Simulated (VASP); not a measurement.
# TePd (P6_3/mmc) in VASP: further runs

TePd is run at these levels: PBEsol; tasks: relaxation of shape and atoms at fixed volume.

Program: VASP 6.6.1. These are calculated values, not measurements. Logs are shortened: lines on timing, memory, paths and dates and some standing lists are left out, and cuts for length are marked.

## Step 1: The cell of the first run

It takes space group P6_3/mmc (No. 194, hexagonal). Conventional cell: a = 4.115 Å, b = 4.115 Å, c = 5.561 Å, α = 90.00°, β = 90.00°, γ = 120.00°. Within 3.6 Å of Te (site symmetry -6m2) lie 6 Pd at 2.75 Å. Pd (site symmetry -3m) has 6 Te at 2.75 Å and 2 Pd at 2.78 Å within 3.6 Å.

## Step 2: Relaxation of shape and atoms at fixed volume, PBEsol (volume scaled by 0.97)

File INCAR:

```
SYSTEM = TePd
ALGO = Normal
EDIFF = 1E-6
EDIFFG = -0.01
ENCUT = 600
GGA = PS
IBRION = 2
ISIF = 4
ISMEAR = 0
LASPH = .True.
LCHARG = .False.
LREAL = .False.
LWAVE = .False.
NELM = 100
NSW = 50
PREC = Accurate
SIGMA = 0.1
```

File KPOINTS:

```
k-points
0
Gamma
  12 12 8
  0 0 0
```

File POSCAR:

```
TePd
1.0
    4.1149707908      0.0000000000      0.0000000000
   -2.0574853954      3.5636692407      0.0000000000
    0.0000000000      0.0000000000      5.5612029609
Te Pd
2 2
Direct
    0.3333333333      0.6666666667      0.2500000000
    0.6666666667      0.3333333333      0.7500000000
    0.0000000000      0.0000000000      0.0000000000
    0.0000000000      0.0000000000      0.5000000000
```

Potentials or basis: VASP PAW PBE potentials, release 64 (Te, Pd).

Run with:

```sh
$ cat potpaw_PBE.64/Te/POTCAR potpaw_PBE.64/Pd/POTCAR > POTCAR
$ mpirun -np 1 vasp_std > vasp.out
```

OUTCAR:

```text
SYSTEM = TePd
   EDIFF = 1E-6
   EDIFFG = -0.01
   ENCUT = 600
   GGA = PS
   IBRION = 2
   ISIF = 4
   ISMEAR = 0
   LASPH = .True.
   LREAL = .False.
   NELM = 100
   NSW = 50
   PREC = Accurate

 ion  position               nearest neighbor table
   1  0.333  0.667  0.250-   3 2.75   4 2.75   3 2.75   4 2.75   3 2.75   4 2.75   2 3.66   2 3.66
                             2 3.66   2 3.66   2 3.66   2 3.66
   2  0.667  0.333  0.750-   3 2.75   4 2.75   3 2.75   4 2.75   3 2.75   4 2.75   1 3.66   1 3.66
                             1 3.66   1 3.66   1 3.66   1 3.66
   3  0.000  0.000  0.000-   1 2.75   2 2.75   2 2.75   1 2.75   2 2.75   1 2.75   4 2.78   4 2.78

   4  0.000  0.000  0.500-   1 2.75   2 2.75   2 2.75   1 2.75   2 2.75   1 2.75   3 2.78   3 2.78

  LATTYP: Found a hexagonal cell.
 ALAT       =     4.1149707908
 C/A-ratio  =     1.3514562420

  Lattice vectors:

 A1 = (   4.1149707908,   0.0000000000,   0.0000000000)
 A2 = (  -2.0574853954,   3.5636692407,   0.0000000000)
 A3 = (   0.0000000000,   0.0000000000,   5.5612029609)

Analysis of symmetry for initial positions (statically):
=====================================================================
 Subroutine PRICEL returns:
 Original cell was already a primitive cell.

 Routine SETGRP: Setting up the symmetry group for a
 hexagonal supercell.

 Subroutine GETGRP returns: Found 24 space group operations
 (whereof 12 operations were pure point group operations)
 out of a pool of 24 trial point group operations.

The static configuration has the point symmetry D_3d.
 The point group associated with its full space group is D_6h.

Analysis of symmetry for dynamics (positions and initial velocities):
=====================================================================
 Subroutine PRICEL returns:
 Original cell was already a primitive cell.

 Routine SETGRP: Setting up the symmetry group for a
 hexagonal supercell.

 Subroutine GETGRP returns: Found 24 space group operations
 (whereof 12 operations were pure point group operations)
 out of a pool of 24 trial point group operations.

The dynamic configuration has the point symmetry D_3d.
 The point group associated with its full space group is D_6h.

 Subroutine INISYM returns: Found 24 space group operations
 (whereof 12 operations are pure point group operations),
 and found     1 'primitive' translations

----------------------------------------------------------------------------------------

                                     Primitive cell

  volume of cell :      81.5517

  direct lattice vectors                    reciprocal lattice vectors
     4.114970791  0.000000000  0.000000000     0.243015091  0.140304828  0.000000000
    -2.057485395  3.563669241  0.000000000     0.000000000  0.280609656  0.000000000
     0.000000000  0.000000000  5.561202961     0.000000000  0.000000000  0.179817210

  length of vectors
     4.114970791  4.114970791  5.561202961     0.280609656  0.280609656  0.179817210

  position of ions in fractional coordinates (direct lattice)
     0.333333333  0.666666667  0.250000000
     0.666666667  0.333333333  0.750000000
     0.000000000  0.000000000  0.000000000
     0.000000000  0.000000000  0.500000000

  ion indices of the primitive-cell ions
   primitive index   ion index
                 1           1
                 2           2
                 3           3
                 4           4

----------------------------------------------------------------------------------------

 KPOINTS: k-points

Automatic generation of k-mesh.
 Grid dimensions read from file:
 generate k-points for:   12   12    8

 Generating k-lattice:

  Cartesian coordinates                     Fractional coordinates (reciprocal lattice)
     0.020251258  0.011692069  0.000000000     0.083333333 -0.000000000  0.000000000
     0.000000000  0.023384138  0.000000000     0.000000000  0.083333333  0.000000000
     0.000000000  0.000000000  0.022477151     0.000000000  0.000000000  0.125000000

  Length of vectors
     0.023384138  0.023384138  0.022477151

  Shift w.r.t. Gamma in fractional coordinates (k-lattice)
     0.000000000  0.000000000  0.000000000

 Subroutine IBZKPT returns following result:
 ===========================================

 Found     95 irreducible k-points:

 Following reciprocal coordinates:
            Coordinates               Weight
  0.000000  0.000000  0.000000      1.000000
  0.083333  0.000000  0.000000      6.000000
  0.166667  0.000000  0.000000      6.000000
  0.250000  0.000000  0.000000      6.000000
  0.333333  0.000000  0.000000      6.000000
  0.416667  0.000000  0.000000      6.000000
[... 16 lines left out ...]
  0.250000  0.000000  0.125000     12.000000
  0.333333  0.000000  0.125000     12.000000
 [... further k-points ...]
   k-points           NKPTS =     95   k-points in BZ     NKDIM =     95   number of bands    NBANDS=     20
   number of dos      NEDOS =    301   number of ions     NIONS =      4
   total plane-waves  NPLWV =  62208
   dimension x,y,z NGX =    36 NGY =   36 NGZ =   48
   dimension x,y,z NGXF=    72 NGYF=   72 NGZF=   96
   ions per type =               2   2
   NGX,Y,Z   is equivalent  to a cutoff of  14.54, 14.54, 14.35 a.u.
   NGXF,Y,Z  is equivalent  to a cutoff of  29.09, 29.09, 28.70 a.u.
 SYSTEM =  TePd
   PREC   = accura    normal or accurate (medium, high low for compatibility)
   ISTART =      0    job   : 0-new  1-cont  2-samecut
   ICHARG =      2    charge: 1-file 2-atom 10-const
   ISPIN  =      1    spin polarized calculation?
   LNONCOLLINEAR =      F non collinear calculations
   LSORBIT =      F    spin-orbit coupling
   LASPH  =      T    aspherical Exc in radial PAW
   ENCUT  =  600.0 eV  44.10 Ry    6.64 a.u.   8.22  8.22 11.11*2*pi/ulx,y,z
   NELM   =    100;   NELMIN=  2; NELMDL= -5     # of ELM steps
   EDIFF  = 0.1E-05   stopping-criterion for ELM
   LREAL  =      F    real-space projection
   EDIFFG = -.1E-01   stopping-criterion for IOM
   NSW    =     50    number of steps for IOM
   IBRION =      2    ionic relax: 0-MD 1-quasi-New 2-CG
   NFREE  =      1    steps in history (QN), initial steepest desc. (CG)
   ISIF   =      4    stress and relaxation
   ISYM   =      2    0-nonsym 1-usesym 2-fastsym
   POTIM  = 0.5000    time-step for ionic-motion
   TEBEG  =    0.0;   TEEND  =   0.0 temperature during run
   PSTRESS=    0.0 pullay stress
   NELECT =      32.0000    total number of electrons
   NUPDOWN=      -1.0000    fix difference up-down
   EMIN   =  10.00;   EMAX   =-10.00  energy-range for DOS
   EFERMI =   0.00;   METHOD = LEGACY
   ISMEAR =     0;   SIGMA  =   0.10  broadening in eV -4-tet -1-fermi 0-gaus
   EFERMI_NEDOS =   21; number of points for ismear=-14 and -15
   IALGO  =     38    algorithm
   IMIX   =      4    mixing-type and parameters
     AMIX     =   0.40;   BMIX     =  1.00
     AMIX_MAG =   1.60;   BMIX_MAG =  1.00
  volume/ion in A,a.u.               =      20.39       137.58
  Fermi-wavevector in a.u.,A,eV,Ry     =   1.198525  2.264884 19.544263  1.436463
  Thomas-Fermi vector in A             =   2.334412
   LORBIT       =      0    0 simple, 1 ext, 2 COOP (PROOUT), +10 PAW based schemes
   GGA     = PS    functional components
   LHFCALC =     F    Hartree Fock is set to
   AEXX    =    0.0000 exact exchange contribution
   IVDW    =     0    specifies the selected vdW correction
   LEPSILON=     F    determine dielectric tensor
   LRPA    =     F    only Hartree local field effects (RPA)
 conjugate gradient relaxation of ions
 non-spin polarized calculation
 Gauss-broadening in eV      SIGMA  =   0.10
  energy-cutoff  :      600.00
  volume of cell :       81.55
 maximum number of plane-waves:      2746
 NGX is ok and might be reduce to    36
   NGX = 17   NGY = 17   NGZ = 23

 number of electron      31.9999999 magnetization

 Free energy of the ion-electron system (eV)
  ---------------------------------------------------
  ext. energy  EPLUGINS =         0.00000000
  ---------------------------------------------------
  free energy    TOTEN  =       -20.48638846 eV

  energy without entropy =      -20.47336195  energy(sigma->0) =      -20.47987521

 E-fermi :   9.6810     XC(G=0): -11.4724

 val. band max:        9.6715904071   @ k =   0.3333   0.0000   0.5000
 cond. band min:       9.6849426876   @ k =   0.0833   0.0833   0.5000
 fundamental gap:      0.0133522805
 Fermi energy:         9.6809715967

 k-point     1 :       0.0000    0.0000    0.0000
  band No.  band energies     occupation
      1      -4.1408      2.00000
      2      -1.5205      2.00000
      3       2.8391      2.00000
      4       3.9167      2.00000
      5       3.9167      2.00000
      6       4.8658      2.00000
[... 12 lines left out ...]
     19      11.8255      0.00000
     20      13.2365      0.00000

 k-point     2 :       0.0833    0.0000    0.0000
  band No.  band energies     occupation
      1      -4.0738      2.00000
      2      -1.5498      2.00000
      3       2.9292      2.00000
      4       3.9421      2.00000
      5       3.9866      2.00000
      6       4.8455      2.00000
[... 12 lines left out ...]
     19      12.5305      0.00000
     20      13.7123      0.00000

 k-point     3 :       0.1667    0.0000    0.0000
  band No.  band energies     occupation
      1      -3.8779      2.00000
      2      -1.6322      2.00000
      3       3.1937      2.00000
      4       4.0092      2.00000
      5       4.1785      2.00000
      6       4.7328      2.00000
[... 12 lines left out ...]
     19      13.0914      0.00000
     20      14.5004      0.00000

 k-point     4 :       0.2500    0.0000    0.0000
  band No.  band energies     occupation
      1      -3.5711      2.00000
      2      -1.7557      2.00000
      3       3.6100      2.00000
      4       4.0892      2.00000
      5       4.1813      2.00000
      6       4.5633      2.00000
[... 12 lines left out ...]
     19      13.2276      0.00000
     20      14.9505      0.00000

 k-point     5 :       0.3333    0.0000    0.0000
  band No.  band energies     occupation
      1      -3.1886      2.00000
      2      -1.9137      2.00000
      3       3.5077      2.00000
      4       4.1136      2.00000
      5       4.1441      2.00000
      6       4.8415      2.00000
[... 12 lines left out ...]
     19      13.2469      0.00000
     20      14.5384      0.00000

 k-point     6 :       0.4167    0.0000    0.0000
  band No.  band energies     occupation
      1      -2.7882      2.00000
      2      -2.1142      2.00000
      3       2.9376      2.00000
      4       4.1610      2.00000
      5       4.5168      2.00000
      6       4.9505      2.00000
[... 12 lines left out ...]
     19      13.3432      0.00000
     20      13.9899      0.00000

 k-point     7 :       0.5000    0.0000    0.0000
  band No.  band energies     occupation
      1      -2.5065      2.00000
      2      -2.3130      2.00000
      3       2.7203      2.00000
      4       4.1617      2.00000
      5       4.6306      2.00000
      6       4.9609      2.00000
[... 12 lines left out ...]
     19      13.5378      0.00000
     20      13.6287      0.00000
[... 277 lines left out ...]
 k-point    20 :       0.0000    0.0000    0.1250
  band No.  band energies     occupation
      1      -4.0759      2.00000
      2      -1.7026      2.00000
      3       3.0958      2.00000
      4       3.9747      2.00000
      5       3.9747      2.00000
      6       4.9423      2.00000
[... 12 lines left out ...]
     19      12.0748      0.00000
     20      13.5902      0.00000

 k-point    21 :       0.0833    0.0000    0.1250
  band No.  band energies     occupation
      1      -4.0099      2.00000
      2      -1.7185      2.00000
      3       3.1330      2.00000
      4       3.9991      2.00000
      5       4.0788      2.00000
      6       4.9245      2.00000
[... 12 lines left out ...]
     19      12.6877      0.00000
     20      13.9589      0.00000

 k-point    22 :       0.1667    0.0000    0.1250
  band No.  band energies     occupation
      1      -3.8174      2.00000
      2      -1.7664      2.00000
      3       3.2643      2.00000
      4       4.0634      2.00000
      5       4.3538      2.00000
      6       4.8038      2.00000
[... 12 lines left out ...]
     19      13.2599      0.00000
     20      14.3766      0.00000

 k-point    23 :       0.2500    0.0000    0.1250
  band No.  band energies     occupation
      1      -3.5169      2.00000
      2      -1.8470      2.00000
      3       3.4989      2.00000
      4       4.1396      2.00000
      5       4.2683      2.00000
      6       4.7725      2.00000
[... 12 lines left out ...]
     19      13.3342      0.00000
     20      14.0577      0.00000

 k-point    24 :       0.3333    0.0000    0.1250
  band No.  band energies     occupation
      1      -3.1441      2.00000
      2      -1.9645      2.00000
      3       3.4538      2.00000
      4       3.9539      2.00000
      5       4.1908      2.00000
      6       5.0091      2.00000
[... 12 lines left out ...]
     19      13.1693      0.00000
     20      13.7551      0.00000

 [... further k-points ...]
[... 5 lines left out ...]
  --------------------------------------------------------------------------------------
  -------------------------------------------------------------------------------------
  Total        1.9512602      1.9512602      1.8970715      0.0000000      0.0000000      0.0000000
  in kB       38.3347721     38.3347721     37.2701722      0.0000000      0.0000000      0.0000000
  external PRESSURE =      37.9799055 kB  Pullay stress =       0.0000000 kB

 VOLUME and BASIS-vectors are now :
 -----------------------------------------------------------------------------
  energy-cutoff  :      600.00
  volume of cell :       81.55
      direct lattice vectors                 reciprocal lattice vectors
     4.114970791  0.000000000  0.000000000     0.243015091  0.140304828  0.000000000
    -2.057485395  3.563669241  0.000000000     0.000000000  0.280609656  0.000000000
     0.000000000  0.000000000  5.561202961     0.000000000  0.000000000  0.179817210

 POSITION                                       TOTAL-FORCE (eV/Angst)
 -----------------------------------------------------------------------------------
     -0.00000      2.37578      1.39030         0.000000     -0.000000      0.000000
      2.05749      1.18789      4.17090        -0.000000      0.000000      0.000000
      0.00000      0.00000      0.00000         0.000000      0.000000      0.000000
      0.00000      0.00000      2.78060         0.000000      0.000000      0.000000
 -----------------------------------------------------------------------------------
    total drift:                               -0.000000      0.000000      0.000000

  FREE ENERGIE OF THE ION-ELECTRON SYSTEM (eV)
  ---------------------------------------------------
  free  energy   TOTEN  =       -20.4863884628 eV

  energy  without entropy=      -20.4733619534  energy(sigma->0) =      -20.47987521

 reached required accuracy - stopping structural energy minimisation
```

Wall time 3.4 min (1 thread of Oxide Virtual Turin-like, shared host); peak memory 0.32 GiB.

What came out:

- Free energy: -20.4864 eV
- Pressure after relaxing: 3.8 GPa
- Band gap on the k mesh: zero (band 16 reaches 10.57 eV, above the bottom of band 17 at 9.20 eV)

Final structure:
```
Te Pd
1.0
     4.11497    0.00000    0.00000
    -2.05749    3.56367    0.00000
     0.00000    0.00000    5.56120
Te Pd
2 2
Direct
  0.33333 0.66667 0.25000
  0.66667 0.33333 0.75000
  0.00000 0.00000 0.00000
  0.00000 0.00000 0.50000
```

Caveat: the relaxation stopped at its first step, so nothing moved; the PAW data sets were made with another functional, which shifts forces and pressure a little; spin-orbit coupling is left out, which moves the levels of the heavy elements.

## Step 3: Relaxation of shape and atoms at fixed volume, PBEsol (volume scaled by 1.03)

INCAR: that of step 2 with these lines changed.

```diff
@@ -9,6 +9,6 @@
 ISMEAR = 0
-LASPH = .True.
-LCHARG = .False.
-LREAL = .False.
-LWAVE = .False.
+LASPH = .TRUE.
+LCHARG = .FALSE.
+LREAL = .FALSE.
+LWAVE = .FALSE.
 NELM = 100
```

File KPOINTS:

```
k-points
0
G
  12 12 8
  0 0 0
```

File POSCAR:

```
TePd
1.0
    4.1981239173      0.0000000000      0.0000000000
   -2.0990619586      3.6356819606      0.0000000000
    0.0000000000      0.0000000000      5.6735807726
Te Pd
2 2
Direct
    0.3333333333      0.6666666667      0.2500000000
    0.6666666667      0.3333333333      0.7500000000
    0.0000000000      0.0000000000      0.0000000000
    0.0000000000      0.0000000000      0.5000000000
```

Potentials or basis: VASP PAW PBE potentials, release 64 (Te, Pd).

Run with:

```sh
$ cat potpaw_PBE.64/Te/POTCAR potpaw_PBE.64/Pd/POTCAR > POTCAR
$ mpirun -np 1 vasp_std > vasp.out
```

It took 2.9 min on 1 thread of Oxide Virtual Turin-like, shared host; peak memory 0.33 GiB.

The run converged. Its results:

| Property | Result |
| --- | --- |
| Free energy | -20.4899 eV |
| Pressure after relaxing | -3.2 GPa |
| Band gap on the k mesh | zero (band 16 reaches 9.53 eV, above the bottom of band 17 at 8.23 eV) |

Final structure:
```xyz
4
Lattice="4.1981 0.0000 0.0000 -2.0991 3.6357 0.0000 0.0000 0.0000 5.6736" Properties=species:S:1:pos:R:3 pbc="T T T"
Te    0.0000    2.4238    1.4184
Te    2.0991    1.2119    4.2552
Pd    0.0000    0.0000    0.0000
Pd    0.0000    0.0000    2.8368
```

Levels at points of the mesh, in eV from the Fermi level:
| k point | band 14 | band 15 | band 16 | band 17 | band 18 | band 19 |
| --- | --- | --- | --- | --- | --- | --- |
| (0.00, 0.00, 0.00) | -1.08 | -0.18 | 0.51 | 1.72 | 1.72 | 2.30 |
| (0.50, 0.00, 0.00) | -2.07 | -2.03 | -1.57 | 0.87 | 2.19 | 3.86 |
| (0.00, 0.00, 0.50) | -1.81 | 0.83 | 0.83 | 0.83 | 0.83 | 4.39 |
| (0.50, 0.00, 0.50) | -2.53 | -0.41 | -0.41 | 0.41 | 0.41 | 3.38 |

Caveat: the relaxation stopped at its first step, so nothing moved; the PAW data sets were made with another functional, which shifts forces and pressure a little; spin-orbit coupling is left out, which moves the levels of the heavy elements.
